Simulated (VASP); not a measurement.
# BaCo2As2: input slips in a relaxation and what they do, part 2 of 2

Some relaxations of BaCo2As2 get a fault in the input on purpose. Which of them show, and how? The starting structure is a computed structure from the Materials Project. The first relaxation on each setting starts from this cell expanded by 3 % in volume.

VASP 6.6.1.

Results so far: reference 19.03 Å³ an atom.

## 4. Relaxation with a functional's name that the tag doesn't take

Level of this step: the functional as typed; plane waves and PAW (Ba_sv, As, Co) (VASP).

A slip made on purpose: a functional's name that the tag doesn't take. Against step 2 the input has GGA = PBESOL (also changed: NELM).

File INCAR:

```
SYSTEM = BaCo2As2
PREC = Accurate
ENCUT = 450
EDIFF = 1E-06
NELM = 60
ISMEAR = 1
SIGMA = 0.15
LREAL = .FALSE.
ALGO = Normal
GGA = PBESOL
NBANDS = 30
ISPIN = 2
MAGMOM = 0 0 0 2 2
LASPH = .TRUE.
LMAXMIX = 4
LORBIT = 11
LWAVE = .FALSE.
LCHARG = .FALSE.
KPAR = 8
IBRION = 2
NSW = 50
ISIF = 3
EDIFFG = -0.006
```

File POSCAR:

```
BaCo2As2
1.0
    0.0000000000     -4.0415613889      0.0000000000
   -4.0415613889      0.0000000000      0.0000000000
    2.0207806944     -2.0207806944     -6.2569522468
Ba As Co
1 2 2
Direct
    0.0000000000      0.0000000000      0.0000000000
    0.3429181200      0.6570818800      0.3141637600
    0.6570818800      0.3429181200      0.6858362400
    0.2500000000      0.2500000000      0.5000000000
    0.7500000000      0.7500000000      0.5000000000
```

File KPOINTS:

```
Automatic mesh
0
Gamma
8 8 8
0 0 0
```

The projector-augmented-wave data sets are Ba_sv, As and Co (PBE family, release 64).

The run is started by

```console
> mpirun -np 8 vasp_std
```

What it wrote:

```text
[banner, memory and clock lines left out]
running    8 mpi-ranks, on    1 nodes
[...]
|                                                                             |
|           W    W    AA    RRRRR   N    N  II  N    N   GGGG   !!!           |
|           W    W   A  A   R    R  NN   N  II  NN   N  G    G  !!!           |
|           W    W  A    A  R    R  N N  N  II  N N  N  G       !!!           |
|           W WW W  AAAAAA  RRRRR   N  N N  II  N  N N  G  GGG   !            |
|           WW  WW  A    A  R   R   N   NN  II  N   NN  G    G                |
|           W    W  A    A  R    R  N    N  II  N    N   GGGG   !!!           |
|                                                                             |
|     For optimal performance we recommend to set                             |
|       NCORE = 2 up to number-of-cores-per-socket                            |
|     NCORE specifies how many cores store one orbital (NPAR=cpu/NCORE).      |
|     This setting can greatly improve the performance of VASP for DFT.       |
[...]
|     calculations (for HF NCORE is supported but not extensively tested      |
|     yet).                                                                   |
|                                                                             |

|                                                                             |
|     EEEEEEE  RRRRRR   RRRRRR   OOOOOOO  RRRRRR      ###     ###     ###     |
|     E        R     R  R     R  O     O  R     R     ###     ###     ###     |
|     E        R     R  R     R  O     O  R     R     ###     ###     ###     |
|     EEEEE    RRRRRR   RRRRRR   O     O  RRRRRR       #       #       #      |
|     E        R   R    R   R    O     O  R   R                               |
|     E        R    R   R    R   O     O  R    R      ###     ###     ###     |
|     EEEEEEE  R     R  R     R  OOOOOOO  R     R     ###     ###     ###     |
|                                                                             |
|     Error: One of the selected functionals does not exist.                  |
|                                                                             |
|       ---->  I REFUSE TO CONTINUE WITH THIS SICK JOB ... BYE!!! <----       |
|                                                                             |

1
1
1
1
1
1
1
1
```

The job ended after 5.4 s (8 MPI ranks of AMD EPYC 9R45, shared host).

VASP stopped with this message: “Error: One of the selected functionals does not exist”.

## 5. Relaxation with only the volume free (ISIF = 7)

A slip made on purpose: only the volume free (ISIF = 7). Against step 2 the input has ISIF = 7 (also changed: NELM).

Edit INCAR of step 4 so:

```diff
@@ -9,3 +9,3 @@
 ALGO = Normal
-GGA = PBESOL
+GGA = PS
 NBANDS = 30
@@ -21,3 +21,3 @@
 NSW = 50
-ISIF = 3
+ISIF = 7
 EDIFFG = -0.006
```

POSCAR is that of step 4.

KPOINTS is that of step 4.

The run is started by

```console
> mpirun -np 8 vasp_std
```

What it wrote:

```text
[... set-up lines as in an earlier step ...]
 entering main loop
       N       E                     dE             d eps       ncg     rms          rms(c)
[... 9 cycles as in an earlier step ...]
DAV:  10    -0.309363154497E+02   -0.44945E-02   -0.57342E-02  8702   0.151E+00    0.454E-01
DAV:  11    -0.309362684662E+02    0.46984E-04   -0.38208E-03 10158   0.451E-01    0.314E-01
DAV:  12    -0.309362573733E+02    0.11093E-04   -0.10501E-03  9094   0.220E-01    0.122E-01
DAV:  13    -0.309363243289E+02   -0.66956E-04   -0.20761E-04 10096   0.121E-01    0.488E-02
DAV:  14    -0.309363332741E+02   -0.89453E-05   -0.35552E-05  9180   0.461E-02    0.316E-02
DAV:  15    -0.309363341536E+02   -0.87941E-06   -0.88598E-06  9676   0.202E-02
   1 F= -.30936334E+02 E0= -.30936385E+02  d E =-.309363E+02  mag=     1.2264
[... from here on, the cycles between the ionic steps are left out ...]
   2 F= -.30985346E+02 E0= -.30985788E+02  d E =-.490122E-01  mag=     1.1103
   5 F= -.31028333E+02 E0= -.31028532E+02  d E =-.730641E-06  mag=     1.1578
   9 F= -.31028333E+02 E0= -.31028532E+02  d E =-.414152E-07  mag=     1.1578
  13 F= -.31028333E+02 E0= -.31028533E+02  d E =-.723283E-06  mag=     1.1578
  17 F= -.31028334E+02 E0= -.31028533E+02  d E =-.125752E-05  mag=     1.1578
  21 F= -.31028335E+02 E0= -.31028534E+02  d E =-.775489E-06  mag=     1.1578
  25 F= -.31028335E+02 E0= -.31028535E+02  d E =-.305581E-06  mag=     1.1578
  29 F= -.31028336E+02 E0= -.31028536E+02  d E =-.105700E-05  mag=     1.1577
  33 F= -.31028337E+02 E0= -.31028536E+02  d E =-.882324E-07  mag=     1.1577
  37 F= -.31028337E+02 E0= -.31028537E+02  d E =-.224921E-06  mag=     1.1577
  41 F= -.31028338E+02 E0= -.31028538E+02  d E =-.100626E-05  mag=     1.1577
  45 F= -.31028339E+02 E0= -.31028539E+02  d E =-.309351E-06  mag=     1.1577
  49 F= -.31028339E+02 E0= -.31028539E+02  d E =-.759988E-06  mag=     1.1577
  50 F= -.31028340E+02 E0= -.31028540E+02  d E =-.336022E-06  mag=     1.1577
 trial-energy change:   -0.000000  1 .order   -0.000000   -0.000000   -0.000000
 step:   0.0098(harm=  0.0098)  dis= 0.00000  next Energy=   -31.028339 (dE=-0.142E-06)
```

Run time: 3.7 min. Hardware: 8 MPI ranks; peak memory 3.3 GiB.

From OUTCAR (step 5):

```text
  Total       -0.2269669     -0.2269669      0.4253206      0.0000000     -0.0000000      0.0000000
  in kB       -3.7595059     -3.7595059      7.0450591      0.0000000     -0.0000000      0.0000000
  external PRESSURE =      -0.1579842 kB  Pullay stress =       0.0000000 kB

 POSITION                                       TOTAL-FORCE (eV/Angst)
 -----------------------------------------------------------------------------------
      0.00000      0.00000      0.00000        -0.000000      0.000000      0.000000
     -1.98402     -1.98402     -1.92995         0.000000     -0.000000      0.502969
     -0.00000     -3.96804     -4.21318        -0.000000      0.000000     -0.502969
     -0.00000     -1.98402     -3.07157        -0.000000     -0.000000      0.000000
     -1.98402     -3.96804     -3.07157         0.000000     -0.000000      0.000000
 -----------------------------------------------------------------------------------
    total drift:                                0.000000     -0.000000     -0.000000

  FREE ENERGIE OF THE ION-ELECTRON SYSTEM (eV)
  ---------------------------------------------------
  free  energy   TOTEN  =       -31.0283395957 eV

  energy  without entropy=      -31.0289393455  energy(sigma->0) =      -31.02853951

 magnetization (x)
# of ion       s       p       d       tot
------------------------------------------
    1        0.002   0.001   0.017   0.020
    2        0.001   0.003  -0.002   0.003
    3        0.001   0.003  -0.002   0.003
    4        0.010   0.003   0.529   0.543
    5        0.010   0.003   0.529   0.543
--------------------------------------------------
tot          0.024   0.014   1.073   1.111

[... 1 part as in an earlier step ...]

[... 2 further parts left out ...]
[key lines of the parts left out:]
E-fermi :   6.0878
```

With only the volume free, forces and the rest of the stress can never meet EDIFFG, so the run used up its 50 ionic steps.

## 6. Relaxation with a k mesh far too coarse

A slip made on purpose: a k mesh far too coarse. Against step 2 the input has a 1×1×1 mesh (also changed: NELM, NCORE and KPAR).

Edit INCAR of step 5 so:

```diff
@@ -18,6 +18,6 @@
 LCHARG = .FALSE.
-KPAR = 8
+NCORE = 8
 IBRION = 2
 NSW = 50
-ISIF = 7
+ISIF = 3
 EDIFFG = -0.006
```

POSCAR is that of step 5.

File KPOINTS:

```
Automatic mesh
0
Gamma
1 1 1
0 0 0
```

The run is started by

```console
> mpirun -np 8 vasp_std
```

What it wrote:

```text
[banner, memory and clock lines left out]
running    8 mpi-ranks, on    1 nodes
[...]
[... a notice as in an earlier step ...]

 [... a notice as in an earlier step ...]

 LDA part: xc-table for (Slater+PW92), standard interpolation
 POSCAR, INCAR and KPOINTS ok, starting setup
[...]
entering main loop
       N       E                     dE             d eps       ncg     rms          rms(c)
DAV:   1     0.265608691788E+03    0.26561E+03   -0.14763E+04   120   0.109E+03
DAV:   2    -0.507147974586E+01   -0.27068E+03   -0.25353E+03   120   0.264E+02
DAV:   3    -0.282620598512E+02   -0.23191E+02   -0.22366E+02   152   0.901E+01
DAV:   4    -0.290383036347E+02   -0.77624E+00   -0.77184E+00   162   0.163E+01
[...]
DAV:  22    -0.262665486686E+02    0.13571E-04   -0.25018E-06   118   0.123E-02    0.105E-02
DAV:  23    -0.262665498513E+02   -0.11826E-05   -0.38117E-07    60   0.673E-03    0.813E-03
DAV:  24    -0.262665497180E+02    0.13323E-06   -0.10158E-07    60   0.292E-03
[...]
7 F= -.27657736E+02 E0= -.27645705E+02  d E =-.376975E-01  mag=    -0.0000
   8 F= -.27657747E+02 E0= -.27645796E+02  d E =-.377088E-01  mag=    -0.0002
   9 F= -.27657661E+02 E0= -.27645883E+02  d E =-.376224E-01  mag=    -0.0000
  10 F= -.27657756E+02 E0= -.27645906E+02  d E =-.377177E-01  mag=    -0.0000
  11 F= -.27658246E+02 E0= -.27646163E+02  d E =-.489563E-03  mag=     0.0000
  12 F= -.27658284E+02 E0= -.27646137E+02  d E =-.528103E-03  mag=     0.0001
  13 F= -.27658219E+02 E0= -.27645893E+02  d E =0.655119E-04  mag=    -0.0000
  14 F= -.27658321E+02 E0= -.27646132E+02  d E =-.369923E-04  mag=    -0.0000
  15 F= -.27658318E+02 E0= -.27646161E+02  d E =-.334790E-04  mag=     0.0000
  16 F= -.27658323E+02 E0= -.27646174E+02  d E =-.388955E-04  mag=    -0.0000
  17 F= -.27658323E+02 E0= -.27646141E+02  d E =-.384070E-04  mag=     0.0002
  18 F= -.27658322E+02 E0= -.27646134E+02  d E =-.378911E-04  mag=    -0.0005
  19 F= -.27658323E+02 E0= -.27646128E+02  d E =-.385631E-04  mag=     0.0001
  20 F= -.27658324E+02 E0= -.27646142E+02  d E =-.118643E-05  mag=    -0.0000
 trial-energy change:   -0.000001  1 .order   -0.000009   -0.000014   -0.000004
 step:   1.2475(harm=  1.2475)  dis= 0.00041  next Energy=   -27.658333 (dE=-0.100E-04)
 reached required accuracy - stopping structural energy minimisation
```

Elapsed: 39 s, on 8 MPI ranks; peak memory 0.78 GiB; 4.8 min of CPU time.

OUTCAR, selected parts (step 6):

```text
  Total       -0.0187478     -0.0187478     -0.0128124      0.0000000      0.0000000     -0.0000000
  in kB       -0.3199974     -0.3199974     -0.2186877      0.0000000      0.0000000     -0.0000000
  external PRESSURE =      -0.2862275 kB  Pullay stress =       0.0000000 kB

 POSITION                                       TOTAL-FORCE (eV/Angst)
 -----------------------------------------------------------------------------------
      0.00000     -0.00000     -0.00000        -0.000000      0.000000      0.000000
     -2.13753     -2.13753     -1.61559        -0.000000      0.000000     -0.001648
     -0.00000     -4.27506     -3.52048         0.000000     -0.000000      0.001648
     -0.00000     -2.13753     -2.56804         0.000000     -0.000000      0.000000
     -2.13753     -4.27506     -2.56804        -0.000000      0.000000      0.000000
 -----------------------------------------------------------------------------------
    total drift:                               -0.000000     -0.000000     -0.000000

  FREE ENERGIE OF THE ION-ELECTRON SYSTEM (eV)
  ---------------------------------------------------
  free  energy   TOTEN  =       -27.6583240771 eV

  energy  without entropy=      -27.6217783064  energy(sigma->0) =      -27.64614215

 magnetization (x)
# of ion       s       p       d       tot
------------------------------------------
    1        0.000  -0.000   0.000   0.000
    2       -0.000   0.000   0.000   0.000
    3       -0.000   0.000   0.000   0.000
    4        0.000   0.000  -0.000  -0.000
    5        0.000   0.000  -0.000  -0.000
--------------------------------------------------
tot          0.000   0.000  -0.000  -0.000

[... 1 part as in an earlier step ...]

[... 3 further parts left out ...]
[key lines of the parts left out:]
E-fermi :   6.4244
```

With a k mesh far too coarse the cell ends at 18.774 Å³ an atom, -1.36 % from the reference, a by +9.6 % and c by -17.9 %.

## 7. Relaxation with spin polarisation switched off

A slip made on purpose: spin polarisation switched off. Against step 2 the input has no ISPIN and no MAGMOM (also changed: NBANDS and LMAXMIX). This run starts from the cell of an earlier relaxation, which isn't shown; the restart sets up the plane waves anew.

File INCAR:

```
SYSTEM = BaCo2As2
PREC = Accurate
ENCUT = 450
EDIFF = 1E-06
NELM = 100
ISMEAR = 1
SIGMA = 0.15
LREAL = .FALSE.
ALGO = Normal
GGA = PS
NBANDS = 25
LASPH = .TRUE.
LORBIT = 11
LWAVE = .FALSE.
LCHARG = .FALSE.
KPAR = 8
IBRION = 2
NSW = 50
ISIF = 3
EDIFFG = -0.006
```

File POSCAR:

```
BaCo2As2
1.0
    0.0000000000     -3.8303202792      0.0000000000
   -3.8303202792      0.0000000000      0.0000000000
    1.9151601396     -1.9151601396     -6.4176664472
Ba As Co
1 2 2
Direct
    0.0000000000      0.0000000000      0.0000000000
    0.3493718126      0.6506281874      0.3012563747
    0.6506281874      0.3493718126      0.6987436253
    0.2500000000      0.2500000000      0.5000000000
    0.7500000000      0.7500000000      0.5000000000
```

File KPOINTS:

```
Automatic mesh
0
Gamma
8 8 8
0 0 0
```

The run is started by

```console
> mpirun -np 8 vasp_std
```

What it wrote:

```text
[... set-up lines as in an earlier step ...]
 entering main loop
       N       E                     dE             d eps       ncg     rms          rms(c)
DAV:   1     0.265994168720E+03    0.26599E+03   -0.15230E+04  2950   0.137E+03
DAV:   2    -0.896793486796E+01   -0.27496E+03   -0.26613E+03  3122   0.318E+02
DAV:   3    -0.339645499078E+02   -0.24997E+02   -0.24353E+02  3928   0.109E+02
DAV:   4    -0.348944028125E+02   -0.92985E+00   -0.92437E+00  4120   0.199E+01
[...]
DAV:  14    -0.310551261376E+02    0.78201E-05   -0.39943E-05  4392   0.430E-02    0.214E-02
DAV:  15    -0.310551226154E+02    0.35223E-05   -0.66238E-06  3684   0.268E-02    0.364E-03
DAV:  16    -0.310551226215E+02   -0.61318E-08   -0.14908E-06  2098   0.861E-03
   1 F= -.31055123E+02 E0= -.31053995E+02  d E =-.310551E+02
[...]
reached required accuracy - stopping structural energy minimisation
```

It took 11 s on 8 MPI ranks; peak memory 2.1 GiB; 78 s of CPU time.

Parts of OUTCAR (step 7):

```text
  Total       -0.0160830     -0.0160830     -0.0087866      0.0000000      0.0000000     -0.0000000
  in kB       -0.2736711     -0.2736711     -0.1495146      0.0000000      0.0000000     -0.0000000
  external PRESSURE =      -0.2322856 kB  Pullay stress =       0.0000000 kB

 POSITION                                       TOTAL-FORCE (eV/Angst)
 -----------------------------------------------------------------------------------
      0.00000      0.00000      0.00000        -0.000000      0.000000      0.000000
     -1.91516     -1.91516     -1.93336         0.000000     -0.000000     -0.004964
      0.00000     -3.83032     -4.48430        -0.000000      0.000000      0.004964
      0.00000     -1.91516     -3.20883        -0.000000      0.000000      0.000000
     -1.91516     -3.83032     -3.20883         0.000000     -0.000000      0.000000
 -----------------------------------------------------------------------------------
    total drift:                               -0.000000     -0.000000     -0.000000

  FREE ENERGIE OF THE ION-ELECTRON SYSTEM (eV)
  ---------------------------------------------------
  free  energy   TOTEN  =       -31.0551226215 eV

  energy  without entropy=      -31.0517404752  energy(sigma->0) =      -31.05399524

[... 1 part as in an earlier step ...]

[... 3 further parts left out ...]
[key lines of the parts left out:]
E-fermi :   6.2982
```

With spin polarisation switched off the cell ends at 18.831 Å³ an atom, -1.05 % from the reference, a by -1.8 % and c by +2.6 %.

## 8. All runs side by side

```
                                          run            ended  volume (Å³/atom)  change (%)  pressure left (GPa)  core minutes
                                    reference        converged            19.032           -                 0.02          27.1
                 a loose electronic threshold    not converged                 -           -                    -          26.0
a functional's name that the tag doesn't take  stopped by VASP                 -           -                    -          0.72
              only the volume free (ISIF = 7)    not converged                 -           -                    -          29.7
                      a k mesh far too coarse        converged            18.774       -1.36                -0.03           5.2
               spin polarisation switched off        converged            18.831       -1.05                -0.02          11.4
```

Core minutes are wall time times ranks, summed over the relaxations behind a row (those for a bulk modulus apart), on shared hosts.

## 9. What came out

```yaml
volume_of_the_reference: 19.03 Å³/atom
volume_against_the_reference_a_k_mesh_far_too_coarse: -1.36 %
volume_against_the_reference_spin_polarisation_switched_off: -1.05 %
run_with_a_loose_electronic_threshold: not converged
run_with_a_functional_s_name_that_the_tag_doesn_t_take: stopped by VASP
run_with_only_the_volume_free: not converged
```

In words: VASP stopped by itself in the run with a functional's name that the tag doesn't take. The runs with a loose electronic threshold and only the volume free (ISIF = 7) didn't converge. Finished, but with signs in the output that stand out against the reference: a k mesh far too coarse, with the volume changed by -1.4 %, a by +9.6 % and c by -17.9 % (signs: a largest site moment of 0.00 μB against 0.44 μB, -1.4 GPa at the first ionic step (of the first relaxations, not shown; reference: -4.9 GPa) and a large entropy term in the energy); spin polarisation switched off, with the volume changed by -1.1 %, a by -1.8 % and c by +2.6 % (signs: no moments, where the reference has up to 0.44 μB). The reference was restarted once and some of the runs with a slip weren't, so their cells may not have settled fully. Further runs on this material are not shown.

[Lines on the potential files, build, host, timing and source positions are cut from VASP's logs without a mark.]

[Logs are printed without paths, hosts, clocks, repeated set-up lines and the standing remarks that a program may print on its own settings, such as how far it seeks lower states.]

[Hosts, paths, dates, database ids (printed as entryN), source tags and the programs' standing remarks are cut or masked in the printed files.]
